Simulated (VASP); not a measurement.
# HfOs (Pm-3m) in VASP: single point with r2SCAN

Aim: the single point of HfOs with r2SCAN.

Everything below comes from runs of VASP 6.6.1. Logs are shortened: lines on timing, memory, paths and dates and some standing lists are left out, and cuts for length are marked.

### 1 The cell of the first run

Symmetry: Pm-3m, No. 221, cubic system. The conventional cell has a = 3.239 Å, b = 3.239 Å, c = 3.239 Å, α = 90.00°, β = 90.00°, γ = 90.00°. Within 3.7 Å of Hf (site symmetry m-3m) lie 8 Os at 2.81 Å and 6 Hf at 3.24 Å. Within 3.7 Å of Os (site symmetry m-3m) lie 8 Hf at 2.81 Å and 6 Os at 3.24 Å.

### 2 Single point, r2SCAN

Input file POSCAR:

```
HfOs
1.0
    3.2390000000      0.0000000000      0.0000000000
    0.0000000000      3.2390000000      0.0000000000
    0.0000000000      0.0000000000      3.2390000000
Hf Os
1 1
Direct
    0.0000000000      0.0000000000      0.0000000000
    0.5000000000      0.5000000000      0.5000000000
```

Input file INCAR.step1:

```
SYSTEM = HfOs
PREC     = Accurate       ! precision mode
ENCUT    = 660            ! plane-wave cutoff, eV
ISMEAR   = 1              ! smearing method
SIGMA    = 0.1            ! smearing width, eV
LREAL    = .False.        ! projectors in reciprocal space
LASPH    = .True.         ! aspherical terms in the spheres
NELM     = 120            ! most SCF steps
NBANDS   = 16             ! bands
GGA      = PE             ! functional
ALGO     = Normal         ! electronic algorithm
EDIFF    = 1E-5           ! SCF threshold, eV
LWAVE    = .True.         ! write WAVECAR
LCHARG   = .False.        ! write CHGCAR
GGA_COMPAT= .False.
```

Input file INCAR.step2:

```
SYSTEM = HfOs
PREC     = Accurate       ! precision mode
ENCUT    = 660            ! plane-wave cutoff, eV
EDIFF    = 1E-6           ! SCF threshold, eV
ISMEAR   = 1              ! smearing method
SIGMA    = 0.1            ! smearing width, eV
LREAL    = .False.        ! projectors in reciprocal space
LASPH    = .True.         ! aspherical terms in the spheres
NELM     = 120            ! most SCF steps
ALGO     = Normal         ! electronic algorithm
ISIF     = 2              ! what is computed and relaxed
LWAVE    = .False.        ! write WAVECAR
LCHARG   = .False.        ! write CHGCAR
METAGGA  = R2SCAN         ! meta-GGA
LMIXTAU  = .True.       
NBANDS   = 16             ! bands
ISTART   = 1            
GGA_COMPAT= .False.
```

Input file KPOINTS:

```
regular mesh
0
Gamma
  7 7 7
  0 0 0
```

Potentials or basis: VASP PAW PBE potentials, release 64 (Hf_pv, Os).

Started as:

```
$ cat potpaw_PBE.64/Hf_pv/POTCAR potpaw_PBE.64/Os/POTCAR > POTCAR
$ cp INCAR.step1 INCAR
$ mpirun -np 1 vasp_std > vasp.out
$ cp INCAR.step2 INCAR
$ mpirun -np 1 vasp_std > vasp.out
```

OUTCAR:

```text
SYSTEM = HfOs
   PREC = Accurate
   ENCUT = 660
   EDIFF = 1E-6
   ISMEAR = 1
   LREAL = .False.
   LASPH = .True.
   NELM = 120
   ISIF = 2
   METAGGA = R2SCAN
   ISTART = 1

 ion  position               nearest neighbor table
   1  0.000  0.000  0.000-   2 2.81   2 2.81   2 2.81   2 2.81   2 2.81   2 2.81   2 2.81   2 2.81

   2  0.500  0.500  0.500-   1 2.81   1 2.81   1 2.81   1 2.81   1 2.81   1 2.81   1 2.81   1 2.81

  LATTYP: Found a simple cubic cell.
 ALAT       =     3.2390000000

  Lattice vectors:

 A1 = (   3.2390000000,   0.0000000000,   0.0000000000)
 A2 = (   0.0000000000,   3.2390000000,   0.0000000000)
 A3 = (   0.0000000000,   0.0000000000,   3.2390000000)

Analysis of symmetry for initial positions (statically):
=====================================================================
 Subroutine PRICEL returns:
 Original cell was already a primitive cell.

 Routine SETGRP: Setting up the symmetry group for a
 simple cubic supercell.

 Subroutine GETGRP returns: Found 48 space group operations
 (whereof 48 operations were pure point group operations)
 out of a pool of 48 trial point group operations.

The static configuration has the point symmetry O_h .

Analysis of symmetry for dynamics (positions and initial velocities):
=====================================================================
 Subroutine PRICEL returns:
 Original cell was already a primitive cell.

 Routine SETGRP: Setting up the symmetry group for a
 simple cubic supercell.

 Subroutine GETGRP returns: Found 48 space group operations
 (whereof 48 operations were pure point group operations)
 out of a pool of 48 trial point group operations.

The dynamic configuration has the point symmetry O_h .

 Subroutine INISYM returns: Found 48 space group operations
 (whereof 48 operations are pure point group operations),
 and found     1 'primitive' translations

----------------------------------------------------------------------------------------

                                     Primitive cell

  volume of cell :      33.9807

  direct lattice vectors                    reciprocal lattice vectors
     3.239000000  0.000000000  0.000000000     0.308737265  0.000000000  0.000000000
     0.000000000  3.239000000  0.000000000     0.000000000  0.308737265  0.000000000
     0.000000000  0.000000000  3.239000000     0.000000000  0.000000000  0.308737265

  length of vectors
     3.239000000  3.239000000  3.239000000     0.308737265  0.308737265  0.308737265
[... 69 lines left out ...]
   ICHARG =      0    charge: 1-file 2-atom 10-const
   ISPIN  =      1    spin polarized calculation?
   LNONCOLLINEAR =      F non collinear calculations
   LSORBIT =      F    spin-orbit coupling
   LASPH  =      T    aspherical Exc in radial PAW
   ENCUT  =  660.0 eV  48.51 Ry    6.96 a.u.   6.78  6.78  6.78*2*pi/ulx,y,z
   NELM   =    120;   NELMIN=  2; NELMDL=  0     # of ELM steps
   EDIFF  = 0.1E-05   stopping-criterion for ELM
   LREAL  =      F    real-space projection
[... 7 lines left out ...]
   TEBEG  =    0.0;   TEEND  =   0.0 temperature during run
   PSTRESS=    0.0 pullay stress
   NELECT =      18.0000    total number of electrons
   NUPDOWN=      -1.0000    fix difference up-down
   EMIN   =  10.00;   EMAX   =-10.00  energy-range for DOS
   EFERMI =   0.00;   METHOD = LEGACY
   ISMEAR =     1;   SIGMA  =   0.10  broadening in eV -4-tet -1-fermi 0-gaus
   EFERMI_NEDOS =   21; number of points for ismear=-14 and -15
   IALGO  =     38    algorithm
   IMIX   =      4    mixing-type and parameters
     AMIX     =   0.40;   BMIX     =  1.00
     AMIX_MAG =   1.60;   BMIX_MAG =  1.00
  volume/ion in A,a.u.               =      16.99       114.66
  Fermi-wavevector in a.u.,A,eV,Ry     =   1.324610  2.503150 23.872671  1.754592
  Thomas-Fermi vector in A             =   2.454132
   LORBIT       =      0    0 simple, 1 ext, 2 COOP (PROOUT), +10 PAW based schemes
   METAGGA = R2SCAN    functional components
   LHFCALC =     F    Hartree Fock is set to
   AEXX    =    0.0000 exact exchange contribution
   IVDW    =     0    specifies the selected vdW correction
   LEPSILON=     F    determine dielectric tensor
   LRPA    =     F    only Hartree local field effects (RPA)
 non-spin polarized calculation
 Methfessel and Paxton  Order N= 1 SIGMA  =   0.10
  energy-cutoff  :      660.00
  volume of cell :       33.98
 maximum number of plane-waves:      1357
 NGX is ok and might be reduce to    28
   NGX = 13   NGY = 13   NGZ = 13

 number of electron      18.0000002 magnetization

 Free energy of the ion-electron system (eV)
  ---------------------------------------------------
  ext. energy  EPLUGINS =         0.00000000
  ---------------------------------------------------
  free energy    TOTEN  =       -99.83671984 eV

  energy without entropy =      -99.83591570  energy(sigma->0) =      -99.83645180

 E-fermi :   6.6269     XC(G=0): -13.8410

 val. band max:        6.4316708370   @ k =   0.4286   0.4286   0.0000
 cond. band min:       6.6283093221   @ k =   0.4286   0.4286   0.0000
 fundamental gap:      0.1966384851
 Fermi energy:         6.6269462825

 k-point     1 :       0.0000    0.0000    0.0000
  band No.  band energies     occupation
      1     -24.5762      2.00000
      2     -24.5762      2.00000
      3     -24.5762      2.00000
      4      -2.4710      2.00000
      5       1.5178      2.00000
      6       1.5178      2.00000
[... 357 lines left out ...]
      3     -24.8727      2.00000
      4       3.0934      2.00000
      5       3.4731      2.00000
      6       3.4731      2.00000
[... 8 lines left out ...]
     15      16.1804      0.00000
     16      18.0429      0.00000

------------------------ aborting loop because EDIFF is reached ----------------------------------------

  FORCE on cell =-STRESS in cart. coord.  units (eV):
  Direction    XX          YY          ZZ          XY          YZ          ZX
  --------------------------------------------------------------------------------------
  -------------------------------------------------------------------------------------
  Total        0.0182882      0.0182882      0.0182882      0.0000000      0.0000000      0.0000000
  in kB        0.8622819      0.8622819      0.8622819      0.0000000      0.0000000      0.0000000
  external PRESSURE =       0.8622819 kB  Pullay stress =       0.0000000 kB

 VOLUME and BASIS-vectors are now :
 -----------------------------------------------------------------------------
  energy-cutoff  :      660.00
  volume of cell :       33.98
      direct lattice vectors                 reciprocal lattice vectors
     3.239000000  0.000000000  0.000000000     0.308737265  0.000000000  0.000000000
     0.000000000  3.239000000  0.000000000     0.000000000  0.308737265  0.000000000
     0.000000000  0.000000000  3.239000000     0.000000000  0.000000000  0.308737265

 POSITION                                       TOTAL-FORCE (eV/Angst)
 -----------------------------------------------------------------------------------
      0.00000      0.00000      0.00000         0.000000      0.000000      0.000000
      1.61950      1.61950      1.61950         0.000000      0.000000      0.000000
 -----------------------------------------------------------------------------------
    total drift:                               -0.000000      0.000000      0.000000

  FREE ENERGIE OF THE ION-ELECTRON SYSTEM (eV)
  ---------------------------------------------------
  free  energy   TOTEN  =       -99.8367198421 eV

  energy  without entropy=      -99.8359157011  energy(sigma->0) =      -99.83645180
```

OSZICAR.step1:

```text
N       E                     dE             d eps       ncg     rms          rms(c)
DAV:   1     0.809463022491E+02    0.80946E+02   -0.10459E+04   640   0.130E+03
DAV:   2    -0.196628420007E+02   -0.10061E+03   -0.90323E+02   712   0.311E+02
DAV:   3    -0.234462376261E+02   -0.37834E+01   -0.36831E+01   832   0.448E+01
DAV:   4    -0.234817527711E+02   -0.35515E-01   -0.35508E-01   736   0.508E+00
DAV:   5    -0.234822581137E+02   -0.50534E-03   -0.50530E-03   872   0.501E-01    0.690E+01
DAV:   6    -0.228409542043E+02    0.64130E+00   -0.94582E-01   816   0.682E+00    0.371E+01
DAV:   7    -0.227126014450E+02    0.12835E+00   -0.95785E-01   800   0.674E+00    0.136E+01
DAV:   8    -0.225998756348E+02    0.11273E+00   -0.35267E-01   864   0.449E+00    0.188E+00
DAV:   9    -0.225958264162E+02    0.40492E-02   -0.27067E-02   768   0.127E+00    0.118E+00
DAV:  10    -0.225957146783E+02    0.11174E-03   -0.49190E-04   832   0.175E-01    0.856E-02
DAV:  11    -0.225957213945E+02   -0.67162E-05   -0.10920E-05   616   0.329E-02
   1 F= -.22595721E+02 E0= -.22595406E+02  d E =-.947664E-03
```

Wall time 48 s (1 thread of Intel Xeon (Emerald Rapids), shared host); peak memory 0.17 GiB.

Results:

* Free energy: -99.8367 eV
* Pressure: 0.1 GPa
* Band gap on the k mesh: zero (bands 9 and 10 overlap by 0.22 eV)

Levels at points of the mesh, in eV from the Fermi level:
| k point | band 5 | band 6 | band 7 | band 8 | band 9 | band 10 | band 11 | band 12 | band 13 | band 14 |
| --- | --- | --- | --- | --- | --- | --- | --- | --- | --- | --- |
| (0.00, 0.00, 0.00) | -5.11 | -5.11 | -1.33 | -1.33 | -1.33 | 3.18 | 3.18 | 6.68 | 6.68 | 6.68 |

Caveat: the PAW data sets were made with another functional, which shifts forces and pressure a little; spin-orbit coupling is left out, which moves the levels of the heavy elements.

The gap in the log of VASP goes by the Fermi energy; the results here count the filled bands.